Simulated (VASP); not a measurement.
# Si15B (a cell with a defect) in VASP: further runs

The runs below take Si15B (a cell with a defect) through single point, with PBE, r2SCAN.

All numbers are computed with VASP 6.6.1; they aren't measurements. Logs are shortened: lines on timing, memory, paths and dates and some standing lists are left out, and cuts for length are marked.

### Step 1. The cell of the first run

The cell holds a defect, 32 atoms: a = 9.474 Å, b = 9.474 Å, c = 9.474 Å, α = 109.47°, β = 109.47°, γ = 109.47°.

### Step 2. Single point, PBE

INCAR

```
PREC = Accurate ; ENCUT = 420
EDIFF = 1E-6 ; ISMEAR = 0
SIGMA = 0.01 ; LREAL = Auto
LASPH = T ; NELM = 120
ALGO = Normal ; ISIF = 2
LWAVE = F ; LCHARG = T
GGA = PE ; LELF = T
LVHAR = T ; NELECT = 128.0
NBANDS = 85 ; GGA_COMPAT = F
```

KPOINTS

```
Automatic mesh
0
Gamma
  1 1 1
  0.25 0.25 0.25
```

POSCAR

```
Si15B
1.0
   -5.4697269700      5.4697269700      5.4697269700
    5.4697269700     -5.4697269700      5.4697269700
    5.4697269700      5.4697269700     -5.4697269700
Si B
30 2
Direct
    0.0028415355      0.0073286445      0.2501694442
    0.0028173430      0.2502538642      0.0071709454
    0.0074078501      0.5005950940      0.7449227451
    0.0074469212      0.7450149514      0.5004606120
    0.2473697865     -0.0007377470     -0.0008677565
    0.2531393696      0.2576004806      0.7507862171
    0.2531442231      0.7509067665      0.2574717267
    0.4961018468     -0.0061580535      0.7434228833
    0.4961725847      0.2815623072      0.5004711104
    0.4961976317      0.5005908552      0.2814390138
    0.4961473417      0.7435750534     -0.0061905030
    0.7487121129      0.0019303421      0.5004763154
    0.7629623920      0.2561315668      0.2560089430
    0.7487238690      0.5006041977      0.0018149510
    0.7151928564      0.7196182547      0.7194816862
    0.0031705146     -0.0007895274      0.5004717409
    0.0366531169      0.2815736351      0.2814183608
    0.0031866594      0.5005785057     -0.0008866771
   -0.0110968576      0.7450570625      0.7449269433
    0.2557629850      0.0073125967      0.2574968065
    0.2557813259      0.2576425810      0.0071911334
    0.2557053595      0.5005864976      0.7196110953
    0.2557046217      0.7195746458      0.5004262223
    0.5045225270      0.0019127824      0.0018085511
    0.4987324375      0.2502730209      0.7434476418
    0.4987432312      0.7435551078      0.2501742562
    0.7490481299     -0.0061370689      0.7507838441
    0.7444662976      0.2561365768      0.5004686282
    0.7444572936      0.5005780268      0.2559921438
    0.7490811389      0.7509361804     -0.0062424002
    0.2758695850      0.5005495015      0.5005759607
    0.4758572533      0.5005915665      0.5004434125
```

Potentials or basis: VASP PAW PBE potentials, release 64 (Si, B).

Run with:

```sh
$ cat potpaw_PBE.64/Si/POTCAR potpaw_PBE.64/B/POTCAR > POTCAR
$ mpirun -np 1 vasp_std > vasp.out
```

OUTCAR:

```text
PREC = Accurate
   ENCUT = 420
   EDIFF = 1E-6
   ISMEAR = 0
   LREAL = Auto
   LASPH = T
   NELM = 120
   ISIF = 2
   GGA = PE
   NELECT = 128.0

 ion  position               nearest neighbor table
   1  0.003  0.007  0.250-  20 2.37  16 2.40  17 2.41  30 2.42
   2  0.003  0.250  0.007-  21 2.37  18 2.40  17 2.41  27 2.42
   3  0.007  0.501  0.745-  28 2.38  19 2.38  18 2.42  22 2.44
   4  0.007  0.745  0.500-  29 2.38  19 2.38  16 2.42  23 2.44
   5  0.247  0.999  0.999-  20 2.40  21 2.40  24 2.42  19 2.42
   6  0.253  0.258  0.751-  25 2.37  16 2.40  22 2.41  21 2.42
[... 24 lines left out ...]
  31  0.276  0.501  0.501-  32 1.89  22 2.15  17 2.15  23 2.15
  32  0.476  0.501  0.500-  31 1.89  10 2.15  15 2.15   9 2.15

  LATTYP: Found a body centered cubic cell.
 ALAT       =    10.9394539400

  Lattice vectors:

 A1 = (  -5.4697269700,   5.4697269700,   5.4697269700)
 A2 = (   5.4697269700,  -5.4697269700,   5.4697269700)
 A3 = (   5.4697269700,   5.4697269700,  -5.4697269700)

Analysis of symmetry for initial positions (statically):
=====================================================================
 Subroutine PRICEL returns:
 Original cell was already a primitive cell.

 Routine SETGRP: Setting up the symmetry group for a
 body centered cubic supercell.

 Subroutine GETGRP returns: Found  1 space group operations
 (whereof  1 operations were pure point group operations)
 out of a pool of 48 trial point group operations.

The static configuration has the point symmetry C_1 .

Analysis of symmetry for dynamics (positions and initial velocities):
=====================================================================
 Subroutine PRICEL returns:
 Original cell was already a primitive cell.

 Routine SETGRP: Setting up the symmetry group for a
 body centered cubic supercell.

 Subroutine GETGRP returns: Found  1 space group operations
 (whereof  1 operations were pure point group operations)
 out of a pool of 48 trial point group operations.

The dynamic configuration has the point symmetry C_1 .

 Subroutine INISYM returns: Found  1 space group operations
 (whereof  1 operations are pure point group operations),
 and found     1 'primitive' translations

----------------------------------------------------------------------------------------

                                     Primitive cell

  volume of cell :     654.5713

  direct lattice vectors                    reciprocal lattice vectors
    -5.469726970  5.469726970  5.469726970     0.000000000  0.091412241  0.091412241
     5.469726970 -5.469726970  5.469726970     0.091412241  0.000000000  0.091412241
     5.469726970  5.469726970 -5.469726970     0.091412241  0.091412241  0.000000000

  length of vectors
     9.473845016  9.473845016  9.473845016     0.129276431  0.129276431  0.129276431

  position of ions in fractional coordinates (direct lattice)
     0.002841536  0.007328644  0.250169444
     0.002817343  0.250253864  0.007170945
     0.007407850  0.500595094  0.744922745
     0.007446921  0.745014951  0.500460612
     0.247369787  0.999262253  0.999132244
     0.253139370  0.257600481  0.750786217
[... 24 lines left out ...]
     0.275869585  0.500549501  0.500575961
     0.475857253  0.500591566  0.500443412

  ion indices of the primitive-cell ions
   primitive index   ion index
                 1           1
                 2           2
                 3           3
                 4           4
                 5           5
                 6           6
[... 24 lines left out ...]
                31          31
                32          32

----------------------------------------------------------------------------------------

 KPOINTS: Automatic mesh

Automatic generation of k-mesh.
 Grid dimensions read from file:
 generate k-points for:    1    1    1

 Generating k-lattice:

  Cartesian coordinates                     Fractional coordinates (reciprocal lattice)
     0.000000000  0.091412241  0.091412241     1.000000000  0.000000000  0.000000000
     0.091412241  0.000000000  0.091412241     0.000000000  1.000000000  0.000000000
     0.091412241  0.091412241  0.000000000     0.000000000  0.000000000  1.000000000

  Length of vectors
     0.129276431  0.129276431  0.129276431

  Shift w.r.t. Gamma in fractional coordinates (k-lattice)
     0.250000000  0.250000000  0.250000000

 Subroutine IBZKPT returns following result:
 ===========================================

 Found      1 irreducible k-points:

 Following reciprocal coordinates:
            Coordinates               Weight
  0.250000  0.250000  0.250000      2.000000
   k-points           NKPTS =      1   k-points in BZ     NKDIM =      1   number of bands    NBANDS=     85
   number of dos      NEDOS =    301   number of ions     NIONS =     32
   total plane-waves  NPLWV = 262144
   dimension x,y,z NGX =    64 NGY =   64 NGZ =   64
   dimension x,y,z NGXF=   128 NGYF=  128 NGZF=  128
   ions per type =              30   2
   NGX,Y,Z   is equivalent  to a cutoff of  11.23, 11.23, 11.23 a.u.
   NGXF,Y,Z  is equivalent  to a cutoff of  22.46, 22.46, 22.46 a.u.
 SYSTEM =  unknown system
   PREC   = accura    normal or accurate (medium, high low for compatibility)
   ISTART =      0    job   : 0-new  1-cont  2-samecut
   ICHARG =      2    charge: 1-file 2-atom 10-const
   ISPIN  =      1    spin polarized calculation?
   LNONCOLLINEAR =      F non collinear calculations
   LSORBIT =      F    spin-orbit coupling
   LASPH  =      T    aspherical Exc in radial PAW
   ENCUT  =  420.0 eV  30.87 Ry    5.56 a.u.  15.83 15.83 15.83*2*pi/ulx,y,z
   NELM   =    120;   NELMIN=  2; NELMDL= -5     # of ELM steps
   EDIFF  = 0.1E-05   stopping-criterion for ELM
   LREAL  =      T    real-space projection
   EDIFFG = 0.1E-04   stopping-criterion for IOM
   NSW    =      0    number of steps for IOM
   IBRION =     -1    ionic relax: 0-MD 1-quasi-New 2-CG
   NFREE  =      0    steps in history (QN), initial steepest desc. (CG)
   ISIF   =      2    stress and relaxation
   ISYM   =      2    0-nonsym 1-usesym 2-fastsym
   POTIM  = 0.5000    time-step for ionic-motion
   TEBEG  =    0.0;   TEEND  =   0.0 temperature during run
   PSTRESS=    0.0 pullay stress
   NELECT =     128.0000    total number of electrons
   NUPDOWN=      -1.0000    fix difference up-down
   EMIN   =  10.00;   EMAX   =-10.00  energy-range for DOS
   EFERMI =   0.00;   METHOD = LEGACY
   ISMEAR =     0;   SIGMA  =   0.01  broadening in eV -4-tet -1-fermi 0-gaus
   EFERMI_NEDOS =   21; number of points for ismear=-14 and -15
   IALGO  =     38    algorithm
   IMIX   =      4    mixing-type and parameters
     AMIX     =   0.40;   BMIX     =  1.00
     AMIX_MAG =   1.60;   BMIX_MAG =  1.00
  volume/ion in A,a.u.               =      20.46       138.04
  Fermi-wavevector in a.u.,A,eV,Ry     =   0.950224  1.795662 12.285041  0.902925
  Thomas-Fermi vector in A             =   2.078580
   LORBIT       =      0    0 simple, 1 ext, 2 COOP (PROOUT), +10 PAW based schemes
   GGA     = PE    functional components
   LHFCALC =     F    Hartree Fock is set to
   AEXX    =    0.0000 exact exchange contribution
   IVDW    =     0    specifies the selected vdW correction
   LEPSILON=     F    determine dielectric tensor
   LRPA    =     F    only Hartree local field effects (RPA)
 non-spin polarized calculation
 Gauss-broadening in eV      SIGMA  =   0.01
  energy-cutoff  :      420.00
  volume of cell :      654.57
 maximum number of plane-waves:     12788
 NGX is ok and might be reduce to    64
   NGX = 31   NGY = 31   NGZ = 31

 number of electron     127.9999997 magnetization

 Free energy of the ion-electron system (eV)
  ---------------------------------------------------
  ext. energy  EPLUGINS =         0.00000000
  ---------------------------------------------------
  free energy    TOTEN  =      -160.58144523 eV

  energy without entropy =     -160.58144523  energy(sigma->0) =     -160.58144523

 E-fermi :   4.8464     XC(G=0):  -9.2888

 val. band max:        4.7751064153   @ k =   0.2500   0.2500   0.2500
 cond. band min:       6.7350126557   @ k =   0.2500   0.2500   0.2500
 fundamental gap:      1.9599062404
 Fermi energy:         4.8463944395

 k-point     1 :       0.2500    0.2500    0.2500
  band No.  band energies     occupation
      1      -5.5912      2.00000
      2      -5.5910      2.00000
      3      -5.5887      2.00000
      4      -5.5170      2.00000
      5      -3.8208      2.00000
      6      -3.8116      2.00000
[... 68 lines left out ...]
     75       6.9502      0.00000
     76       6.9843      0.00000
 [bands above 76 left out]

------------------------ aborting loop because EDIFF is reached ----------------------------------------

  FORCE on cell =-STRESS in cart. coord.  units (eV):
  Direction    XX          YY          ZZ          XY          YZ          ZX
  --------------------------------------------------------------------------------------
  -------------------------------------------------------------------------------------
  Total        1.2129213      1.2141672      1.2126127      0.1633497     -0.1640437      0.1641728
  in kB        2.9688363      2.9718860      2.9680811      0.3998270     -0.4015255      0.4018416
  external PRESSURE =       2.9696012 kB  Pullay stress =       0.0000000 kB

 VOLUME and BASIS-vectors are now :
 -----------------------------------------------------------------------------
  energy-cutoff  :      420.00
  volume of cell :      654.57
      direct lattice vectors                 reciprocal lattice vectors
    -5.469726970  5.469726970  5.469726970     0.000000000  0.091412241  0.091412241
     5.469726970 -5.469726970  5.469726970     0.091412241  0.000000000  0.091412241
     5.469726970  5.469726970 -5.469726970     0.091412241  0.091412241  0.000000000

 POSITION                                       TOTAL-FORCE (eV/Angst)
 -----------------------------------------------------------------------------------
      1.39290      1.34382     -1.31273         0.000597      0.001183     -0.002105
      1.39263     -1.31419      1.34501         0.000890     -0.001164      0.003465
      6.77212      1.37692     -1.29589         0.002643      0.000424     -0.001631
      6.77168     -1.29691      1.37838         0.003103     -0.002133     -0.000907
      9.57763      1.35233      1.35376        -0.003048      0.000901      0.001071
      4.13100      4.08219     -1.31299        -0.001058      0.000105     -0.002606
[... 24 lines left out ...]
      3.96695      1.50908      1.50879         0.012353     -0.020798     -0.009080
      2.87258      2.60200      2.60362        -0.018653      0.022921      0.016946
 -----------------------------------------------------------------------------------
    total drift:                               -0.005509     -0.002636     -0.005805

  FREE ENERGIE OF THE ION-ELECTRON SYSTEM (eV)
  ---------------------------------------------------
  free  energy   TOTEN  =      -160.5814452340 eV

  energy  without entropy=     -160.5814452340  energy(sigma->0) =     -160.58144523
```

Wall time 2.2 min (1 thread of Intel Xeon 8481C, shared host); peak memory 0.55 GiB.

What came out:

- Free energy: -160.5814 eV
- Largest force: 0.034 eV/Å

Forces in eV/Å, atoms in the order of the input:
```
Si   0.001  0.001 -0.002
Si   0.001 -0.001  0.003
Si   0.003  0.000 -0.002
Si   0.003 -0.002 -0.001
Si  -0.003  0.001  0.001
Si  -0.001  0.000 -0.003
Si  -0.001  0.000 -0.002
Si   0.003  0.000  0.000
Si  -0.005  0.005 -0.002
Si  -0.004 -0.004  0.004
Si   0.001 -0.001  0.001
Si  -0.001  0.002  0.003
Si   0.000 -0.002 -0.001
Si  -0.002  0.002  0.001
Si   0.002  0.006  0.004
Si   0.001 -0.002 -0.001
Si  -0.002 -0.002 -0.009
Si   0.002 -0.004 -0.003
Si  -0.002  0.001  0.002
Si  -0.002  0.000  0.002
Si  -0.003  0.002 -0.002
Si   0.004 -0.001 -0.003
Si   0.009 -0.005  0.000
Si   0.004 -0.002 -0.002
Si   0.000  0.003  0.002
Si   0.001  0.001  0.003
Si  -0.001 -0.002  0.002
Si   0.000  0.000  0.000
Si   0.001  0.002  0.001
Si  -0.001  0.002 -0.003
B    0.012 -0.021 -0.009
B   -0.019  0.023  0.017
```

Caveat: the k points lie up to 0.81 Å⁻¹ apart, too coarse for converged energies, forces and pressures; the cell carries a net charge on a neutralising background, which shifts energy and pressure; the cell is charged against a uniform background, so pressure and absolute levels hang on convention.

### Step 3. Single point, PBE

INCAR

```
ALGO = Normal
EDIFF = 1E-6
ENCUT = 420
GGA = PE
GGA_COMPAT = False
ISIF = 2
ISMEAR = -1
LASPH = True
LCHARG = False
LREAL = Auto
LWAVE = False
NBANDS = 85
NELECT = 128.0
NELM = 120
PREC = Accurate
SIGMA = 0.01
```

KPOINTS is that of step 2.

Edit POSCAR of step 2 so:

```diff
@@ -2,5 +2,5 @@
 1.0
-   -5.4697269700      5.4697269700      5.4697269700
-    5.4697269700     -5.4697269700      5.4697269700
-    5.4697269700      5.4697269700     -5.4697269700
+   -5.4697269702      5.4697269702      5.4697269702
+    5.4697269702     -5.4697269702      5.4697269702
+    5.4697269702      5.4697269702     -5.4697269702
 Si B
```

Potentials or basis: VASP PAW PBE potentials, release 64 (Si, B).

Run with:

```sh
$ cat potpaw_PBE.64/Si/POTCAR potpaw_PBE.64/B/POTCAR > POTCAR
$ mpirun -np 1 vasp_std > vasp.out
```

OUTCAR:

```text
EDIFF = 1E-6
   ENCUT = 420
   GGA = PE
   ISIF = 2
   ISMEAR = -1
   LASPH = True
   LREAL = Auto
   NELECT = 128.0
   NELM = 120
   PREC = Accurate

 ion  position               nearest neighbor table
   1  0.003  0.007  0.250-  20 2.37  16 2.40  17 2.41  30 2.42
   2  0.003  0.250  0.007-  21 2.37  18 2.40  17 2.41  27 2.42
   3  0.007  0.501  0.745-  28 2.38  19 2.38  18 2.42  22 2.44
   4  0.007  0.745  0.500-  29 2.38  19 2.38  16 2.42  23 2.44
   5  0.247  0.999  0.999-  20 2.40  21 2.40  24 2.42  19 2.42
   6  0.253  0.258  0.751-  25 2.37  16 2.40  22 2.41  21 2.42
[... 24 lines left out ...]
  31  0.276  0.501  0.501-  32 1.89  22 2.15  17 2.15  23 2.15
[... 314 lines left out ...]
  Total        1.2129212      1.2141672      1.2126127      0.1633497     -0.1640437      0.1641728
  in kB        2.9688363      2.9718860      2.9680811      0.3998269     -0.4015255      0.4018417
  external PRESSURE =       2.9696011 kB  Pullay stress =       0.0000000 kB

 VOLUME and BASIS-vectors are now :
 -----------------------------------------------------------------------------
  energy-cutoff  :      420.00
  volume of cell :      654.57
      direct lattice vectors                 reciprocal lattice vectors
    -5.469726970  5.469726970  5.469726970     0.000000000  0.091412241  0.091412241
     5.469726970 -5.469726970  5.469726970     0.091412241  0.000000000  0.091412241
     5.469726970  5.469726970 -5.469726970     0.091412241  0.091412241  0.000000000

 POSITION                                       TOTAL-FORCE (eV/Angst)
 -----------------------------------------------------------------------------------
      1.39290      1.34382     -1.31273         0.000597      0.001183     -0.002105
      1.39263     -1.31419      1.34501         0.000890     -0.001164      0.003465
      6.77212      1.37692     -1.29589         0.002643      0.000424     -0.001631
      6.77168     -1.29691      1.37838         0.003103     -0.002133     -0.000907
      9.57763      1.35233      1.35376        -0.003048      0.000901      0.001071
      4.13100      4.08219     -1.31299        -0.001058      0.000105     -0.002606
[... 24 lines left out ...]
      3.96695      1.50908      1.50879         0.012353     -0.020798     -0.009080
      2.87258      2.60200      2.60362        -0.018653      0.022921      0.016946
 -----------------------------------------------------------------------------------
    total drift:                               -0.005509     -0.002636     -0.005805

  FREE ENERGIE OF THE ION-ELECTRON SYSTEM (eV)
  ---------------------------------------------------
  free  energy   TOTEN  =      -160.5814452339 eV

  energy  without entropy=     -160.5814452339  energy(sigma->0) =     -160.58144523
```

stdout:

```text
POSCAR found type information on POSCAR SiB
 POSCAR found :  2 types and      32 ions
 scaLAPACK will be used
 LDA part: xc-table for (Slater+PW92), standard interpolation
 POSCAR, INCAR and KPOINTS ok, starting setup
 FFT: planning ... GRIDC
 FFT: planning ... GRID_SOFT
 FFT: planning ... GRID
 WAVECAR not read
 entering main loop
 the old and the new charge density differ
 old charge density:   126.00000 new  128.00000
    0.187E+01
```

It took 2.4 min on 1 thread of Intel Xeon 8481C, shared host; peak memory 0.55 GiB.

Results:

```yaml
Free_energy: -160.5814 eV
Largest_force: 0.034 eV/Å
```

Forces in eV/Å, atoms in the order of the input:
```
Si   0.001  0.001 -0.002
Si   0.001 -0.001  0.003
Si   0.003  0.000 -0.002
Si   0.003 -0.002 -0.001
Si  -0.003  0.001  0.001
Si  -0.001  0.000 -0.003
Si  -0.001  0.000 -0.002
Si   0.003  0.000  0.000
Si  -0.005  0.005 -0.002
Si  -0.004 -0.004  0.004
Si   0.001 -0.001  0.001
Si  -0.001  0.002  0.003
Si   0.000 -0.002 -0.001
Si  -0.002  0.002  0.001
Si   0.002  0.006  0.004
Si   0.001 -0.002 -0.001
Si  -0.002 -0.002 -0.009
Si   0.002 -0.004 -0.003
Si  -0.002  0.001  0.002
Si  -0.002  0.000  0.002
Si  -0.003  0.002 -0.002
Si   0.004 -0.001 -0.003
Si   0.009 -0.005  0.000
Si   0.004 -0.002 -0.002
Si   0.000  0.003  0.002
Si   0.001  0.001  0.003
Si  -0.001 -0.002  0.002
Si   0.000  0.000  0.000
Si   0.001  0.002  0.001
Si  -0.001  0.002 -0.003
B    0.012 -0.021 -0.009
B   -0.019  0.023  0.017
```

Levels at points of the mesh, in eV from the Fermi level:
| k point | band 62 | band 63 | band 64 | band 65 | band 66 | band 67 |
| --- | --- | --- | --- | --- | --- | --- |
| (0.25, 0.25, 0.25) | -0.32 | -0.27 | -0.27 | 1.69 | 1.69 | 1.74 |

Caveat: the k points lie up to 0.81 Å⁻¹ apart, too coarse for converged energies, forces and pressures; the cell carries a net charge on a neutralising background, which shifts energy and pressure; the cell is charged against a uniform background, so pressure and absolute levels hang on convention.

[end of part 1 of 2]
